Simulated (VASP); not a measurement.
# CuNiAu (P3m1) in VASP: notebook, part 2 of 2

VASP 6.6.1.

### Step 3. Single point, PBE+D3(BJ)

File INCAR:

```
SYSTEM = CuNiAu
ALGO = Fast
EDIFF = 1E-7
ENCUT = 520
GGA = PE
ISIF = 2
ISMEAR = 0
IVDW = 12
LASPH = .TRUE.
LCHARG = .FALSE.
LREAL = .FALSE.
LWAVE = .FALSE.
NBANDS = 23
NELM = 100
PREC = Accurate
SIGMA = 0.1
```

File KPOINTS:

```
k-points
0
G
  6 6 2
  0 0 0
```

File POSCAR:

```
CuNiAu
1.0
    2.7458229106      0.0000000000      0.0000000000
   -1.3729114553      2.3779523948      0.0000000000
    0.0000000000      0.0000000000      6.3409791168
Cu Ni Au
1 1 1
Direct
    0.0000000000      0.0000000000      0.3509230000
    0.6666666667      0.3333333333      0.6512210000
    0.3333333333      0.6666666667      0.9978560000
```

Potentials or basis: VASP PAW PBE potentials, release 64 (Cu, Ni, Au).

The run is started by

```console
cat potpaw_PBE.64/Cu/POTCAR potpaw_PBE.64/Ni/POTCAR potpaw_PBE.64/Au/POTCAR > POTCAR
mpirun -np 1 vasp_std > vasp.out
```

OUTCAR:

```text
SYSTEM = CuNiAu
   EDIFF = 1E-7
   ENCUT = 520
   GGA = PE
   ISIF = 2
   ISMEAR = 0
   IVDW = 12
   LASPH = .TRUE.
   LREAL = .FALSE.
   NELM = 100
   PREC = Accurate
 IVDW          = 12

 ion  position               nearest neighbor table
   1  0.000  0.000  0.351-   2 2.48   2 2.48   2 2.48   3 2.74   3 2.74   3 2.74
   2  0.667  0.333  0.651-   1 2.48   1 2.48   1 2.48   3 2.71   3 2.71   3 2.71
   3  0.333  0.667  0.998-   2 2.71   2 2.71   2 2.71   1 2.74   1 2.74   1 2.74

  LATTYP: Found a hexagonal cell.
 ALAT       =     2.7458229106
 C/A-ratio  =     2.3093183076

  Lattice vectors:

 A1 = (   2.7458229106,   0.0000000000,   0.0000000000)
 A2 = (  -1.3729114553,   2.3779523948,   0.0000000000)
 A3 = (   0.0000000000,   0.0000000000,   6.3409791168)

Analysis of symmetry for initial positions (statically):
=====================================================================
 Subroutine PRICEL returns:
 Original cell was already a primitive cell.

 Routine SETGRP: Setting up the symmetry group for a
 hexagonal supercell.

 Subroutine GETGRP returns: Found  6 space group operations
 (whereof  6 operations were pure point group operations)
 out of a pool of 24 trial point group operations.

The static configuration has the point symmetry C_3v.

Analysis of symmetry for dynamics (positions and initial velocities):
=====================================================================
 Subroutine PRICEL returns:
 Original cell was already a primitive cell.

 Routine SETGRP: Setting up the symmetry group for a
 hexagonal supercell.

 Subroutine GETGRP returns: Found  6 space group operations
 (whereof  6 operations were pure point group operations)
 out of a pool of 24 trial point group operations.

The dynamic configuration has the point symmetry C_3v.

 Subroutine INISYM returns: Found  6 space group operations
[... 103 lines left out ...]
   ISMEAR =     0;   SIGMA  =   0.10  broadening in eV -4-tet -1-fermi 0-gaus
   EFERMI_NEDOS =   21; number of points for ismear=-14 and -15
   IALGO  =     68    algorithm
   IMIX   =      4    mixing-type and parameters
     AMIX     =   0.40;   BMIX     =  1.00
     AMIX_MAG =   1.60;   BMIX_MAG =  1.00
  volume/ion in A,a.u.               =      13.80        93.13
  Fermi-wavevector in a.u.,A,eV,Ry     =   1.502384  2.839093 30.710477  2.257156
  Thomas-Fermi vector in A             =   2.613631
   LORBIT       =      0    0 simple, 1 ext, 2 COOP (PROOUT), +10 PAW based schemes
   GGA     = PE    functional components
   LHFCALC =     F    Hartree Fock is set to
   AEXX    =    0.0000 exact exchange contribution
   IVDW    =    12    specifies the selected vdW correction
   LEPSILON=     F    determine dielectric tensor
   LRPA    =     F    only Hartree local field effects (RPA)
 non-spin polarized calculation
 RMM-DIIS sequential band-by-band and
 Gauss-broadening in eV      SIGMA  =   0.10
  energy-cutoff  :      520.00
  volume of cell :       41.40
 maximum number of plane-waves:      1134
   NGX = 11   NGY = 11   NGZ = 23

 number of electron      31.9999990 magnetization

 Free energy of the ion-electron system (eV)
  ---------------------------------------------------
  ext. energy  EPLUGINS =         0.00000000
  ---------------------------------------------------
  free energy    TOTEN  =       -12.08305702 eV

  energy without entropy =      -12.07634056  energy(sigma->0) =      -12.07969879

 E-fermi :   8.4557     XC(G=0): -12.6157

 val. band max:        8.4384564235   @ k =   0.1667   0.0000   0.0000
 cond. band min:       8.6828320911   @ k =   0.3333   0.1667   0.5000
 fundamental gap:      0.2443756676
 Fermi energy:         8.4556513357

 k-point     1 :       0.0000    0.0000    0.0000
  band No.  band energies     occupation
      1      -1.3176      2.00000
      2       1.1233      2.00000
      3       3.2947      2.00000
      4       3.2947      2.00000
      5       3.5925      2.00000
      6       4.6767      2.00000
[... 353 lines left out ...]
     22      19.4985      0.00000
     23      20.1491      0.00000

------------------------ aborting loop because EDIFF is reached ----------------------------------------

 Edisp (eV)   -1.63982

 E8    (eV) :    -0.7181

  FORCE on cell =-STRESS in cart. coord.  units (eV):
  Direction    XX          YY          ZZ          XY          YZ          ZX
  --------------------------------------------------------------------------------------
  -------------------------------------------------------------------------------------
  Total      -1.54264    -1.54264    -0.92742     0.00000    -0.00000     0.00000
  in kB     -59.69582   -59.69582   -35.88843     0.00000    -0.00000     0.00000
  external pressure =      -51.76 kB  Pullay stress =        0.00 kB

 VOLUME and BASIS-vectors are now :
 -----------------------------------------------------------------------------
  energy-cutoff  :      520.00
  volume of cell :       41.40
      direct lattice vectors                 reciprocal lattice vectors
     2.745822911  0.000000000  0.000000000     0.364189546  0.210264933  0.000000000
    -1.372911455  2.377952395  0.000000000     0.000000000  0.420529865  0.000000000
     0.000000000  0.000000000  6.340979117     0.000000000  0.000000000  0.157704352

 POSITION                                       TOTAL-FORCE (eV/Angst)
 -----------------------------------------------------------------------------------
      0.00000      0.00000      2.22520        -0.000000      0.000000      0.003954
      1.37291      0.79265      4.12938         0.000000      0.000000      0.013662
     -0.00000      1.58530      6.32738        -0.000000      0.000000     -0.017616
 -----------------------------------------------------------------------------------
    total drift:                                0.000002     -0.000002      0.001642

  FREE ENERGIE OF THE ION-ELECTRON SYSTEM (eV)
  ---------------------------------------------------
  free  energy   TOTEN  =       -13.7228758444 eV

  energy  without entropy=      -13.7161593855  energy(sigma->0) =      -13.71951761
```

Run time: 14 s. Hardware: 1 thread of Intel Xeon Platinum 8488C (Sapphire Rapids), shared host; peak memory 0.17 GiB.

Results:

```yaml
Free_energy: -13.7229 eV
Pressure: -5.2 GPa
Largest_force: 0.018 eV/Å
Band_gap_on_the_k_mesh: none (metal or under the smearing width)
Dispersion_energy_per_atom: -0.547 eV
```

Forces in eV/Å, atoms in the order of the input:
```
Cu   0.000  0.000  0.004
Ni   0.000  0.000  0.014
Au   0.000  0.000 -0.018
```

Caveat: the k mesh is coarse (spacing up to 0.50 Å⁻¹), so the values aren't converged; pairwise dispersion overbinds metals, which lowers pressure and volume.

### Step 4. Single point, PBE

File INCAR:

```
SYSTEM = CuNiAu
PREC = Accurate
ENCUT = 520
EDIFF = 1E-7
ISMEAR = 0
SIGMA = 0.1
LREAL = .FALSE.
LASPH = .TRUE.
NELM = 80
ALGO = Fast
ISIF = 2
LWAVE = .FALSE.
LCHARG = .FALSE.
GGA = PE
NBANDS = 23
```

File KPOINTS:

```
Automatic mesh
0
G
  6 6 2
  0 0 0
```

POSCAR is that of step 3.

Potentials or basis: VASP PAW PBE potentials, release 64 (Cu, Ni, Au).

The run is started by

```console
cat potpaw_PBE.64/Cu/POTCAR potpaw_PBE.64/Ni/POTCAR potpaw_PBE.64/Au/POTCAR > POTCAR
mpirun -np 1 vasp_std > vasp.out
```

OUTCAR:

```text
SYSTEM = CuNiAu
   PREC = Accurate
   ENCUT = 520
   EDIFF = 1E-7
   ISMEAR = 0
   LREAL = .FALSE.
   LASPH = .TRUE.
   NELM = 80
   ISIF = 2
   GGA = PE

 ion  position               nearest neighbor table
   1  0.000  0.000  0.351-   2 2.48   2 2.48   2 2.48   3 2.74   3 2.74   3 2.74
   2  0.667  0.333  0.651-   1 2.48   1 2.48   1 2.48   3 2.71   3 2.71   3 2.71
   3  0.333  0.667  0.998-   2 2.71   2 2.71   2 2.71   1 2.74   1 2.74   1 2.74

  LATTYP: Found a hexagonal cell.
 ALAT       =     2.7458229106
 C/A-ratio  =     2.3093183076

  Lattice vectors:

 A1 = (   2.7458229106,   0.0000000000,   0.0000000000)
 A2 = (  -1.3729114553,   2.3779523948,   0.0000000000)
 A3 = (   0.0000000000,   0.0000000000,   6.3409791168)

Analysis of symmetry for initial positions (statically):
=====================================================================
 Subroutine PRICEL returns:
 Original cell was already a primitive cell.

 Routine SETGRP: Setting up the symmetry group for a
 hexagonal supercell.

[... 154 lines left out ...]
  ---------------------------------------------------
  free energy    TOTEN  =       -12.08305702 eV

  energy without entropy =      -12.07634056  energy(sigma->0) =      -12.07969879

 E-fermi :   8.4557     XC(G=0): -12.6157

 val. band max:        8.4384564235   @ k =   0.1667   0.0000   0.0000
 cond. band min:       8.6828320911   @ k =   0.3333   0.1667   0.5000
 fundamental gap:      0.2443756676
 Fermi energy:         8.4556513357

 k-point     1 :       0.0000    0.0000    0.0000
  band No.  band energies     occupation
      1      -1.3176      2.00000
      2       1.1233      2.00000
      3       3.2947      2.00000
      4       3.2947      2.00000
      5       3.5925      2.00000
      6       4.6767      2.00000
[... 353 lines left out ...]
     22      19.4985      0.00000
     23      20.1491      0.00000

------------------------ aborting loop because EDIFF is reached ----------------------------------------

  FORCE on cell =-STRESS in cart. coord.  units (eV):
  Direction    XX          YY          ZZ          XY          YZ          ZX
  --------------------------------------------------------------------------------------
  -------------------------------------------------------------------------------------
  Total       -0.0372629     -0.0372629      0.6016018      0.0000000      0.0000000      0.0000000
  in kB       -1.4419654     -1.4419654     23.2802527      0.0000000      0.0000000      0.0000000
  external PRESSURE =       6.7987740 kB  Pullay stress =       0.0000000 kB

 VOLUME and BASIS-vectors are now :
 -----------------------------------------------------------------------------
  energy-cutoff  :      520.00
  volume of cell :       41.40
      direct lattice vectors                 reciprocal lattice vectors
     2.745822911  0.000000000  0.000000000     0.364189546  0.210264933  0.000000000
    -1.372911455  2.377952395  0.000000000     0.000000000  0.420529865  0.000000000
     0.000000000  0.000000000  6.340979117     0.000000000  0.000000000  0.157704352

 POSITION                                       TOTAL-FORCE (eV/Angst)
 -----------------------------------------------------------------------------------
      0.00000      0.00000      2.22520        -0.000000      0.000000      0.035084
      1.37291      0.79265      4.12938         0.000000      0.000000      0.027321
     -0.00000      1.58530      6.32738        -0.000000      0.000000     -0.062405
 -----------------------------------------------------------------------------------
    total drift:                                0.000002     -0.000002      0.001642

  FREE ENERGIE OF THE ION-ELECTRON SYSTEM (eV)
  ---------------------------------------------------
  free  energy   TOTEN  =       -12.0830570193 eV

  energy  without entropy=      -12.0763405604  energy(sigma->0) =      -12.07969879
```

OSZICAR:

```text
N       E                     dE             d eps       ncg     rms          rms(c)
DAV:   1     0.213633011160E+03    0.21363E+03   -0.15323E+04   652   0.204E+03
DAV:   2    -0.286926116284E+01   -0.21650E+03   -0.19969E+03   644   0.344E+02
DAV:   3    -0.139632687028E+02   -0.11094E+02   -0.10317E+02   777   0.996E+01
[... 11 lines left out ...]
RMM:  15    -0.120830541633E+02    0.14046E-04   -0.13082E-04   826   0.134E-01    0.175E-02
RMM:  16    -0.120830563358E+02   -0.21725E-05   -0.53449E-05   966   0.547E-02    0.847E-03
RMM:  17    -0.120830566696E+02   -0.33380E-06   -0.85581E-06   909   0.210E-02    0.229E-03
RMM:  18    -0.120830569775E+02   -0.30792E-06   -0.22219E-06   825   0.998E-03    0.173E-03
RMM:  19    -0.120830570193E+02   -0.41820E-07   -0.34786E-07   558   0.620E-03
   1 F= -.12083057E+02 E0= -.12079699E+02  d E =-.671646E-02
```

It took 14 s on 1 thread of Intel Xeon Platinum 8488C (Sapphire Rapids), shared host; peak memory 0.15 GiB.

Results:

```yaml
Free_energy: -12.0831 eV
Pressure: 0.7 GPa
Largest_force: 0.062 eV/Å
Band_gap_on_the_k_mesh: none (metal or under the smearing width)
```

Forces on the atoms (eV/Å):
```
Cu   0.000  0.000  0.035
Ni   0.000  0.000  0.027
Au   0.000  0.000 -0.062
```

Levels at points of the mesh, in eV from the Fermi level:
```tsv
k point	band 14	band 15	band 16	band 17	band 18	band 19
(0.00, 0.00, 0.00)	-1.40	-1.08	-1.08	-0.49	-0.49	9.39
(0.50, 0.00, 0.00)	-0.46	-0.09	0.57	1.20	1.63	4.65
(0.00, 0.00, 0.50)	-1.06	-1.06	-0.41	-0.41	-0.12	4.83
(0.50, 0.00, 0.50)	-0.89	-0.65	-0.10	1.11	1.82	3.72
```

Caveat: the k mesh is coarse (spacing up to 0.50 Å⁻¹), so the values aren't converged. Spin polarisation is off, so any magnetic state and its effect on volume and gap are missing.
